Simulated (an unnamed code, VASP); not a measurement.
## Al3GaN4 (Pm): VASP beside the unnamed code

Aim: how closely do two programs agree when they are given the same cell, functional and k mesh? The cell is taken from a series of runs on this material, whose earlier steps may have relaxed, scaled, displaced or heated it; both programs get it as it stands.

Main program and level: unnamed code; plane waves, with VASP 6.6.1 beside it; r2SCAN.

### Step 1. The structure

It takes space group Pm (No. 6, monoclinic). Conventional cell: a = 5.038 Å, b = 3.125 Å, c = 5.411 Å, α = 90.00°, β = 90.04°, γ = 90.00°. Nearest to Al lie 4 N at 1.87 to 1.90 Å. Nearest to Al lie 4 N at 1.89 to 1.90 Å. Al has 4 N at 1.89 to 1.90 Å nearest. Ga has 4 N at 1.93 to 1.96 Å nearest. Nearest to N lie 3 Al at 1.89 Å and 1 Ga at 1.96 Å. Nearest to N lie 4 Al at 1.90 Å. Farther neighbours and most contacts between anions are not listed.

Structure file:

```
Al Ga N
1.0
     5.03769    0.00000    0.00000
     0.00000    3.12544    0.00000
    -0.00336    0.00000    5.41117
Al Ga N
3 1 4
Cartesian
  2.5188 1.5627 0.9052
  0.0010 1.5627 4.5181
  0.0034 0.0000 1.7943
  2.5152 0.0000 3.6047
  0.5526 0.0000 3.6054
  0.6170 1.5627 0.9046
  3.1503 1.5627 4.5523
  3.1400 0.0000 1.7601
```

### Step 2. The unnamed code: relaxation of cell and atoms, r2SCAN

The unnamed code runs on its PAW soft_1 files.

The relaxed volume is the usual yardstick between codes: in a stiff, nearly cubic crystal its relative difference is about their pressure difference at one cell divided by the bulk modulus.

Contents of input.yaml:

```yaml
crystal:
  lattice:
    - [5.0376936, 0.0, 0.0]
    - [0.0, 3.1254378, 0.0]
    - [-0.003356, 0.0, 5.4111721]
  atoms:
    - { symbol: Al, position: [0.50009873, 0.5, 0.16728039] }
    - { symbol: Al, position: [0.00076357, 0.5, 0.83496431] }
    - { symbol: Al, position: [0.00088655, 0.0, 0.3315828] }
    - { symbol: Ga, position: [0.49971489, 0.0, 0.66616374] }
    - { symbol: "N", position: [0.11013543, 0.0, 0.66629554] }
    - { symbol: "N", position: [0.12258652, 0.5, 0.16717386] }
    - { symbol: "N", position: [0.62590355, 0.5, 0.84127752] }
    - { symbol: "N", position: [0.62350976, 0.0, 0.32526284] }
basis:
  ecutwfc: 500
  xc_grid: 2
hamiltonian:
  xc: r2scan
  pseudopotentials: { kind: paw, paw: { folder: soft_1 } }
kpoints:
  mp_grid: { grid: [6, 9, 5] }
scf:
  occupations: { method: fixed }
  max_iter: 100
relax:
  f_tol: 0.005
  max_steps: 60
  cell: {}
output:
  forces: true
  stress: true
checkpoint:
  write: "../cell.run"
  compress: false
  write_wavefunctions: false
  write_every: 100000
```

Command:

```
$ dft run input.yaml --threads 4 --pin off --max-ram 15073MiB --backend cpu --events-out ev --progress --plain --runs-dir out
```

Numbers of over 12 decimals in the logs are rounded to 6 here.

The program printed:

```text
Engine: dft, x86_64-unknown-linux-gnu
Pseudopotentials: kind: paw
Pseudopotential: Al, paw, valence charge 3, recommended cutoff 500 eV (meta_gga), soft_1/Al.paw
Pseudopotential: Ga, paw, valence charge 13, recommended cutoff 500 eV (meta_gga), soft_1/Ga.paw
Pseudopotential: N, paw, valence charge 5, recommended cutoff 500 eV (meta_gga), soft_1/N.paw
Functional definition: r2SCAN
  parameter k0 = 0.174
  parameter k1 = 0.065
  parameter a1 = 4.9479
  exchange = r2scan_x(k0 = k0, k1 = k1, a1 = a1)
  correlation = r2scan_c
Crystal: 8 atoms, lattice volume = 85.199 Å³
Basis set: ecut = 500 eV, 2167 PW (Γ), exchange–correlation on 80×48×80 points (8 copies of the dense FFT grid, shifted against one another)
Bands: 29, of which v1, the nominal top of the filled ones, is band 21 counted from 1 (20 counted from 0)
Symmetry: 2 space group operations
Space group: Pm (ITA 6), of the structure as read, at distance tolerance 4.4e-5 Å
k-points: 80 of 270 (time reversal used)
Non-local potential: Al, projectors of the file, l = 0: 2, l = 1: 2, l = 2: 1
Non-local potential: Ga, projectors of the file, l = 0: 2, l = 1: 2, l = 2: 3, l = 3: 1
Non-local potential: N, projectors of the file, l = 0: 2, l = 1: 2, l = 2: 1
PAW form: soft (Blöchl's): semilocal exchange-correlation on the pseudo side does not see the compensation charge
PAW frozen core: Al, regenerated for the run's functional (the file was generated under x = pbe(κ = 0.804, μ = 0.219515), c = pbe(β = 0.066725))
PAW frozen core: Ga, regenerated for the run's functional (the file was generated under x = pbe(κ = 0.804, μ = 0.219515), c = pbe(β = 0.066725))
PAW frozen core: N, regenerated for the run's functional (the file was generated under x = pbe(κ = 0.804, μ = 0.219515), c = pbe(β = 0.066725))
PAW one-centre angular grid: Al, 302 points (default); XC on 160 Gauss nodes
PAW one-centre angular grid: Ga, 590 points (default); XC on 160 Gauss nodes
PAW one-centre angular grid: N, 302 points (default); XC on 160 Gauss nodes
Initial density: superposition of atomic densities (chi_scale 0.1, normalization cell, long waves kept (reshape's long-wave potential 0.14 eV rms))
Initial wavefunctions: pseudopotential atomic-orbital guess
Functional: x = r2scan, c = r2scan; τ floored in thin density (d = 2e-4 eV/Å³)
SCF iter   1: F=—  HF=-6965.327014 eV  |F-HF|=—  |Δ(HF+E_count)|=         —  Δρ=1.33e-1  dr2=1.58e1  dr2_τ=1.82e0  ethr=3.10e-3  ⟨swp⟩=4.8  Hψ=8780  notcnv=0  defer=447
preconditioner: auto → Resta (q_TF=auto, 2.425 Å⁻¹)  ε∞=3.4  [insulator: Δε(μ)=4.808 eV  Ē_g=16.860 eV  n_scr=20 (ndim 8)  ℏωp=26.1 eV  f_vac=0.000  ε∞_Penn≈3.4]
SCF iter   2: F=—  HF=-6961.518186 eV  |F-HF|=—  |Δ(HF+E_count)|=    3.81e0  Δρ=5.04e-2  dr2=1.43e0  dr2_τ=3.10e-1  ethr=3.10e-3  ⟨swp⟩=3.0  Hψ=5198  notcnv=0  defer=471
SCF iter   3: F=—  HF=-6961.808700 eV  |F-HF|=—  |Δ(HF+E_count)|=   2.91e-1  Δρ=2.27e-2  dr2=3.13e-1  dr2_τ=1.73e-2  ethr=3.10e-3  ⟨swp⟩=3.0  Hψ=3142  notcnv=0  defer=379
automatic band count: iteration 3 solves 28 bands in place of 29: the levels show a gap, and the empty bands left out lie too high to hold charge; the band table lists the bands solved (type scf.n_extra_bands for more)
SCF iter   4: F=—  HF=-6961.814714 eV  |F-HF|=—  |Δ(HF+E_count)|=   6.01e-3  Δρ=3.51e-3  dr2=5.33e-3  dr2_τ=4.84e-4  ethr=7.46e-4  ⟨swp⟩=3.0  Hψ=3917  notcnv=0  defer=384
SCF iter   5: F=—  HF=-6961.816164 eV  |F-HF|=—  |Δ(HF+E_count)|=   1.45e-3  Δρ=9.38e-4  dr2=8.31e-4  dr2_τ=4.64e-5  ethr=1.27e-5  ⟨swp⟩=2.0  Hψ=3595  notcnv=0  defer=400
SCF iter   6: F=—  HF=-6961.815875 eV  |F-HF|=—  |Δ(HF+E_count)|=   2.89e-4  Δρ=3.46e-4  dr2=1.15e-4  dr2_τ=3.46e-6  ethr=1.98e-6  ⟨swp⟩=2.0  Hψ=3839  notcnv=0  defer=400
SCF iter   7: F=—  HF=-6961.815853 eV  |F-HF|=—  |Δ(HF+E_count)|=   2.10e-5  Δρ=7.32e-5  dr2=3.38e-6  dr2_τ=1.98e-7  ethr=2.74e-7  ⟨swp⟩=2.0  Hψ=3677  notcnv=0  defer=261
SCF iter   8: F=—  HF=-6961.815855 eV  |F-HF|=—  |Δ(HF+E_count)|=   1.96e-6  Δρ=4.39e-5  dr2=1.57e-6  dr2_τ=2.36e-7  ethr=8.05e-9  ⟨swp⟩=2.0  Hψ=3914  notcnv=0  defer=193
SCF iter   9: F=-6961.815855 eV  HF=-6961.815855 eV  |F-HF|=7.70e-9  |Δ(HF+E_count)|=   3.80e-7  Δρ=7.37e-6  dr2=4.79e-8  dr2_τ=5.38e-9  ethr=2.38e-10  ⟨swp⟩=2.8  Hψ=8353  notcnv=0
SCF 1 converged in 9 iterations: F = -6961.815855 eV  dr2 = 4.79e-8
  greatest PAW one-centre occupation: 0.994 electrons in one spin orbital (limit 2), on the Ga atom at site 3 (counted from 0), in its partial waves of l = 2
relax step   1: F+E_penalty+E_count = -6961.81585505 eV  Δ(F+E_penalty+E_count) = +0.000e0 eV  max|allowed force component| = 7.983e-2 eV/Å  Δτ_max = 0.0000 Å  P = -0.059 GPa  Ω = 85.199 Å³  (9 SCF iters, dr2 threshold 1.00e-7 eV, accepted)
[...]
relax step   2: F+E_penalty+E_count = -6961.81621319 eV  Δ(F+E_penalty+E_count) = -3.581e-4 eV  max|allowed force component| = 3.345e-2 eV/Å  Δτ_max = 0.0025 Å  P = -0.014 GPa  Ω = 85.181 Å³  energy of the carried Pulay correction = +6.350e-6 eV  (4 SCF iters, dr2 threshold 3.98e-7 eV, accepted)
[...]
relax step   3: F+E_penalty+E_count = -6961.81629295 eV  Δ(F+E_penalty+E_count) = -7.976e-5 eV  max|allowed force component| = 3.277e-3 eV/Å  Δτ_max = 0.0015 Å  P = +0.007 GPa  Ω = 85.173 Å³  energy of the carried Pulay correction = +9.282e-6 eV  (4 SCF iters, dr2 threshold 6.99e-8 eV, accepted)
[...]
relax step   4: F+E_penalty+E_count = -6961.81628240 eV  Δ(F+E_penalty+E_count) = +1.055e-5 eV  max|allowed force component| = 3.258e-3 eV/Å  Δτ_max = 0.0000 Å  P = +0.007 GPa  Ω = 85.173 Å³  stress off target by 1.87e-2 GPa  SCF on the basis re-selected at this cell (its energy is not comparable with the rows above)  (5 SCF iters)
basis re-selected at this cell: Δ(F+E_penalty+E_count) = +1.055e-5 eV, ΔP = +0.000 GPa vs the last step (what re-selecting the basis moved, of the pressure what is left beyond the Pulay correction that the steps carried, after the strain that the cell walked since its last selection, with what the two solves' SCF thresholds leave and, on support functions, any second-order correction that the steps lacked; it is no m [...]
SCF converged after 5 iterations
Free energy (F): -6961.816282 eV
Harris-Foulkes:  -6961.816282 eV  (|F-HF|=1.18e-11)
Internal energy: -6961.816282 eV  (E = F + TS)
E sigma→0 (E₀):  -6961.816282 eV
Fermi energy:    7.555846 eV
--- Per-component energies (eV) ---
  E_band       = 6.693269
  E_kinetic    = 714.040079
  E_local      = -2593.528072  (includes V_loc(G=0)·N_el)
  E_nonlocal   = 77.799466
  E_hartree    = 1401.089359
  E_xc         = -404.825941
  E_vxc        = -493.799610  (∫ρ·V_xc dr)
  E_paw        = -3956.661063  (= ΣΔE_a)
  E_vpaw       = -526.495380  (= ΣTr[D̂ρ^β])
  E_aug_tail   = 0.000064  (compensation charges beyond the density's cutoff)
  E_vtau       = 26.498027  (kinetic-family band-sum trace: ∫τ·v_τ [+ j·A + Jᵃ·Aᵃ] dr)
  E_ewald      = -2198.778525
  E_core_change = -0.951649  (= ΣΔE_core)
  E_smearing   = -0.000000  (= −TS)
  E_closure    = 0.000000  (closes the sum)
  Σ components = -6961.816282   (vs F -6961.816282, Δ=0.00e0)
--- Forces (eV/Å), atoms counted from 1 ---
  atom   1  Al     0.00192102     0.00000000     0.00185748
  atom   2  Al     0.00024266     0.00000000     0.00209383
  atom   3  Al    -0.00070763     0.00000000    -0.00217782
  atom   4  Ga    -0.00111632     0.00000000    -0.00062479
  atom   5  N     -0.00294963     0.00000000    -0.00048602
  atom   6  N     -0.00362297     0.00000000    -0.00132206
  atom   7  N     -0.00263388     0.00000000    -0.00112916
  atom   8  N     -0.00182687     0.00000000    -0.00155322
  max |Σ_I F_I| component: 1.07e-2 eV/Å
--- Stress (GPa, compression-positive) ---
        0.017459       0.000000      -0.004553
        0.000000       0.000650       0.000000
       -0.004542       0.000000       0.002478
  P = ⅓ Tr σ = 0.0069 GPa (0.069 kbar)
--- Relaxed structure (3 steps of the walk, 3 accepted, 1 SCFs on fresh bases) ---
  F+E_penalty+E_count = -6961.81628240 eV   max|allowed force component| = 3.258e-3 eV/Å   (the final SCF, on the basis selected at the relaxed cell)
  cell:  # Å, volume = 85.1731 Å³
    - [5.037937, 0, 6.313671061609545e-5]
    - [0, 3.124872, -1.1825792052286408e-19]
    - [-0.00328834, -2.0475312271700479e-19, 5.410250]
  atoms:
    - { symbol: Al, position: [0.500201, 0.5, 0.167258] }
    - { symbol: Al, position: [0.000677729, 0.5, 0.834908] }
    - { symbol: Al, position: [0.000990992, 0, 0.331636] }
    - { symbol: Ga, position: [0.499529, 0, 0.666217] }
    - { symbol: N, position: [0.110711, 0, 0.666310] }
    - { symbol: N, position: [0.122660, 0.5, 0.167131] }
    - { symbol: N, position: [0.625425, 0.5, 0.840689] }
    - { symbol: N, position: [0.623404, 2.2633370070959635e-19, 0.325852] }
```

The job ended after 18 s (4 threads of Intel Xeon Platinum 8488C (Sapphire Rapids), shared host; peak memory 0.6 GiB).

(Continued in part 2 of 2.)

[Lines on the potential files, build, host, timing and source positions are cut from VASP's logs without a mark.]

[Logs are printed without paths, hosts, clocks, repeated set-up lines and the standing remarks that a program may print on its own settings, such as how far it seeks lower states.]

[Hosts, paths, dates, database ids (printed as entryN), source tags and the programs' standing remarks are cut or masked in the printed files.]

[VASP runs that did not converge can be left out without a line of their own.]
